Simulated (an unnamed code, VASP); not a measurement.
# Cross-check of TiS2 between VASP and the unnamed code

Wanted: the spread between two codes on one cell, functional and k mesh. The cell is taken from a series of runs on this material, whose earlier steps may have relaxed, scaled, displaced or heated it; both programs get it as it stands.

Calculated with the unnamed code; plane waves, with VASP 6.6.1 beside it; PBEsol with D3(BJ).

**1. The starting structure**

It takes space group P-3m1 (No. 164, trigonal). Conventional cell: a = 3.298 Å, b = 3.298 Å, c = 5.343 Å, α = 90.00°, β = 90.00°, γ = 120.00°. Nearest to S lie 3 Ti at 2.38 Å. Ti has 6 S at 2.38 Å nearest. Farther neighbours and most contacts between anions are not listed.

**2. The unnamed code: zone-centre phonons, PBEsol with D3(BJ)**

The unnamed code runs on its PAW soft_1 files.

Second derivatives magnify differences that forces hide, and they need a tight electronic threshold.

input.yaml reads:

```yaml
crystal:
  lattice:
    - [3.2977513784, 0.0, 0.0]
    - [-1.6488756892, 2.8559364691, 0.0]
    - [0.0, 0.0, 5.3428729021]
  atoms:
    - { symbol: S, position: [0.3333333333, 0.6666666667, 0.2686149881] }
    - { symbol: S, position: [0.6666666667, 0.3333333333, 0.7313850119] }
    - { symbol: Ti, position: [0.0, 0.0, 0.0] }
kpoints:
  mp_grid: { grid: [15, 15, 8] }
hamiltonian:
  xc: pbesol
  dispersion: d3bj
  pseudopotentials: { kind: paw, paw: { folder: soft_1 }, xc_functional: pbe }
scf:
  occupations: { method: methfessel_paxton, width: 0.2 }
output:
  eigenvalues: true
phonons:
  method: dfpt
```

Launch:

```console
> dft run input.yaml --threads 4 --pin off --max-ram 10240MiB --backend cpu --events-out ev --progress --plain --runs-dir out
```

Numbers of over 12 decimals in the logs are rounded to 6 here.

What it wrote:

```text
Engine: dft, aarch64-unknown-linux-gnu
Pseudopotentials: kind: paw
Pseudopotential: S, paw, valence charge 6, recommended cutoff 420 eV (normal), soft_1/S.paw
Pseudopotential: Ti, paw, valence charge 12, recommended cutoff 420 eV (normal), soft_1/Ti.paw
Functional definition: PBEsol
  exchange = pbesol_x
  correlation = pbesol_c
Crystal: 3 atoms, lattice volume = 50.320 Å³
Basis set: ecut = 420 eV, 989 PW (Γ), exchange–correlation on 48×48×72 points (8 copies of the dense FFT grid, shifted against one another)
Bands: 16, of which v1, the nominal top of the filled ones, is band 12 counted from 1 (11 counted from 0)
Symmetry: 12 space group operations
k-points: 488 of 1800 (irreducible under 2 space group operations, time reversal used)
Non-local potential: S, projectors of the file, l = 0: 2, l = 1: 2, l = 2: 1
Non-local potential: Ti, projectors of the file, l = 0: 3, l = 1: 2, l = 2: 3, l = 3: 1
PAW form: soft (Blöchl's): semilocal exchange-correlation on the pseudo side does not see the compensation charge
PAW frozen core: S, regenerated for the run's functional, and the local potential with it (the file was generated under x = pbe(κ = 0.804, μ = 0.219515), c = pbe(β = 0.066725))
PAW frozen core: Ti, regenerated for the run's functional, and the local potential with it (the file was generated under x = pbe(κ = 0.804, μ = 0.219515), c = pbe(β = 0.066725))
PAW one-centre angular grid: S, 110 points (default); XC on 64 Gauss nodes
PAW one-centre angular grid: Ti, 590 points (default); XC on 64 Gauss nodes
Initial density: superposition of atomic densities (chi_scale 0.1, normalization cell, long waves kept (reshape's long-wave potential 0.04 eV rms))
Initial wavefunctions: pseudopotential atomic-orbital guess
Functional: x = pbesol(κ = 0.804, μ = 0.123457), c = pbesol(β = 0.046)
SCF iter   1: F=—  HF=-4251.084417 eV  |F-HF|=—  |Δ(HF+E_count)|=         —  Δρ=1.07e-1  dr2=1.79e1  ethr=3.10e-3  ⟨swp⟩=5.3  Hψ=41574  notcnv=0
preconditioner: auto → Kerker (q_TF=auto, 2.412 Å⁻¹)  [metal: Δε(μ)=0.001 eV  Ē_g=6.746 eV  σ=0.200 eV  W_gap=0.00  n_scr=10 (ndim 8)  ℏωp=20.9 eV  f_vac=0.000  D(μ)=1.27/eV (n_scr^D=2)]
SCF iter   2: F=—  HF=-4249.677069 eV  |F-HF|=—  |Δ(HF+E_count)|=    1.41e0  S|Δr|=    0.00e0  Δρ=5.65e-2  dr2=5.99e0  ethr=3.10e-3  ⟨swp⟩=2.8  Hψ=14484  notcnv=0  defer=1
SCF iter   3: F=—  HF=-4248.875084 eV  |F-HF|=—  |Δ(HF+E_count)|=   8.02e-1  S|Δr|=    0.00e0  Δρ=1.09e-2  dr2=1.76e-1  ethr=3.10e-3  ⟨swp⟩=3.1  Hψ=13820  notcnv=0  defer=2
SCF iter   4: F=—  HF=-4248.846847 eV  |F-HF|=—  |Δ(HF+E_count)|=   2.82e-2  S|Δr|=    0.00e0  Δρ=3.79e-3  dr2=8.96e-3  ethr=7.33e-4  ⟨swp⟩=1.6  Hψ=11807  notcnv=0
SCF iter   5: F=—  HF=-4248.845914 eV  |F-HF|=—  |Δ(HF+E_count)|=   9.33e-4  S|Δr|=    0.00e0  Δρ=1.53e-3  dr2=1.62e-3  ethr=3.73e-5  ⟨swp⟩=2.2  Hψ=11465  notcnv=0
SCF iter   6: F=—  HF=-4248.845962 eV  |F-HF|=—  |Δ(HF+E_count)|=   4.80e-5  S|Δr|=    0.00e0  Δρ=4.09e-4  dr2=1.17e-4  ethr=6.74e-6  ⟨swp⟩=2.6  Hψ=11911  notcnv=0
SCF iter   7: F=—  HF=-4248.845965 eV  |F-HF|=—  |Δ(HF+E_count)|=   2.71e-6  S|Δr|=    0.00e0  Δρ=7.07e-5  dr2=3.40e-6  ethr=4.86e-7  ⟨swp⟩=2.6  Hψ=13472  notcnv=0
SCF iter   8: F=—  HF=-4248.845965 eV  |F-HF|=—  |Δ(HF+E_count)|=   4.76e-7  S|Δr|=    0.00e0  Δρ=1.60e-5  dr2=1.57e-7  ethr=1.42e-8  ⟨swp⟩=2.2  Hψ=11243  notcnv=0
SCF iter   9: F=—  HF=-4248.845965 eV  |F-HF|=—  |Δ(HF+E_count)|=   8.67e-8  S|Δr|=    0.00e0  Δρ=6.12e-6  dr2=2.43e-8  ethr=6.56e-10  ⟨swp⟩=2.4  Hψ=11779  notcnv=0
SCF iter  10: F=—  HF=-4248.845965 eV  |F-HF|=—  |Δ(HF+E_count)|=   2.26e-9  S|Δr|=    0.00e0  Δρ=5.80e-7  dr2=1.62e-10  ethr=1.01e-10  ⟨swp⟩=2.7  Hψ=12455  notcnv=0
SCF iter  11: F=-4248.845965 eV  HF=-4248.845965 eV  |F-HF|=2.73e-12  |Δ(HF+E_count)|=  1.38e-10  S|Δr|=    0.00e0  Δρ=1.37e-7  dr2=7.99e-12  ethr=1.00e-12  ⟨swp⟩=7.9  Hψ=42255  notcnv=0
the search or the solves at the SCF's close seem to have found levels that the self-consistency loop had missed (the run counts 7). By its estimate they hold under 1e-12 electrons; where the run keeps them, the occupations were computed again with them
SCF 1 converged in 11 iterations: F = -4248.845965 eV  dr2 = 7.99e-12
  greatest PAW one-centre occupation: 0.998 electrons in one spin orbital (limit 2), on the Ti atom at site 2 (counted from 0), in its partial waves of l = 0
DFPT response loops at Γ: preconditioner auto → Kerker (q_TF=auto, 2.412 Å⁻¹) (partly filled bands, converged f_vac=0.000); β = 1.00, the filter's whole step (`scf.mixing.beta` (0.50) is not read by the response loops under this deck's `scf.mixing.preconditioner`; to damp them name `kerker` or `kerker_dos`, under which they read `scf.mixing.beta`, and type it under 1.00, their step now; both keys bind the ground state too); Broyden in place of MSR1
SCF converged after 11 iterations
Stability not checked: this state was not tested for a lower state beside it, because cold or Methfessel-Paxton smearing, or corrected tetrahedra, fill the levels in a way that the test cannot read (fill_not_monotonic; see scf.lower_state_search)
Free energy (F): -4248.845965 eV
Harris-Foulkes:  -4248.845965 eV  (|F-HF|=2.73e-12)
Internal energy: -4248.847114 eV  (E = F + TS)
E sigma→0 (E₀):  -4248.846252 eV
Entropy (-TS):   0.001149 eV (0.383 meV/atom)
Fermi energy:    9.576865 eV
--- Per-component energies (eV) ---
  E_band       = -171.970994
  E_kinetic    = 493.316146
  E_local      = -1441.928522  (includes V_loc(G=0)·N_el)
  E_nonlocal   = 130.437108
  E_hartree    = 574.978815
  E_xc         = -292.975732
  E_vxc        = -312.437730  (∫ρ·V_xc dr)
  E_paw        = -2200.920772  (= ΣΔE_a)
  E_vpaw       = -191.315590  (= ΣTr[D̂ρ^β])
  E_aug_tail   = -0.000076  (compensation charges beyond the density's cutoff)
  E_ewald      = -1510.875319
  E_disp       = -1.142044  (pairwise vdW)
  E_core_change = 0.263283  (= ΣΔE_core)
  E_smearing   = 0.001149  (= −TS)
  E_closure    = 0.000000  (closes the sum)
  Σ components = -4248.845965   (vs F -4248.845965, Δ=0.00e0)
--- Band table (eV; the first three rows and the last of 488) ---
  k-point 0: bands = [... 8 lower, 6.8284, 9.9276, 9.9276, 10.0683, 10.2154, 10.2154, 10.4254, 13.1172]
  k-point 1: bands = [... 8 lower, 6.8422, 9.4076, 9.8629, 9.8629, 10.2114, 10.2114, 10.8328, 13.2125]
  k-point 2: bands = [... 8 lower, 6.8768, 8.4172, 9.7193, 9.7193, 10.1967, 10.1967, 11.1457, 13.4408]
  k-point 487: bands = [... 8 lower, 5.9573, 6.3885, 6.8778, 7.6971, 10.6900, 11.4098, 11.7390, 12.8027]
--- Phonons (Γ-DFPT): 4 representative perturbations + reference, on 488 of 1800 k-points (Σ response iterations 12) ---
  k mesh reduced under 2 symmetry operations, with k and −k counted as one. Each operation leaves every solved perturbation unchanged. A smaller set is not used because it would not reduce the number of displacements times k-points to solve
  ASR residual: 6.201e-5 → 0.000e0 eV/Å²; symmetrization residual: 9.800e-6 eV/Å²
  pairwise dispersion correction: d3bj (s6 = 1.0, s8 = 2.9491, a1 = 0.4466, a2_bohr = 6.1742), with the weights of each atom's references fixed at the reference crystal's, and the forces and stress that the weights' published response gives there kept as a pressure on the atom's counted neighbours (hamiltonian.dispersion)
  ASR residual per site (eV/Å²): 3.46e-6 3.46e-6 6.20e-5
  Γ frequencies (cm⁻¹): 0.00 0.00 0.00 205.27 205.27 249.95 249.95 353.03 403.00
  non-analytic LO–TO correction: not included (Born effective charges unavailable; polar crystals: no LO–TO splitting at Γ)
```

Run time: 42 s. Hardware: 4 threads of Arm Neoverse V1, shared host; peak memory 1.4 GiB.

(Continued in part 2 of 2.)

[Lines on the potential files, build, host, timing and source positions are cut from VASP's logs without a mark.]

[Logs are printed without paths, hosts, clocks, repeated set-up lines and the standing remarks that a program may print on its own settings, such as how far it seeks lower states.]

[Hosts, paths, dates, database ids (printed as entryN), source tags and the programs' standing remarks are cut or masked in the printed files.]

[VASP runs that did not converge can be left out without a line of their own.]
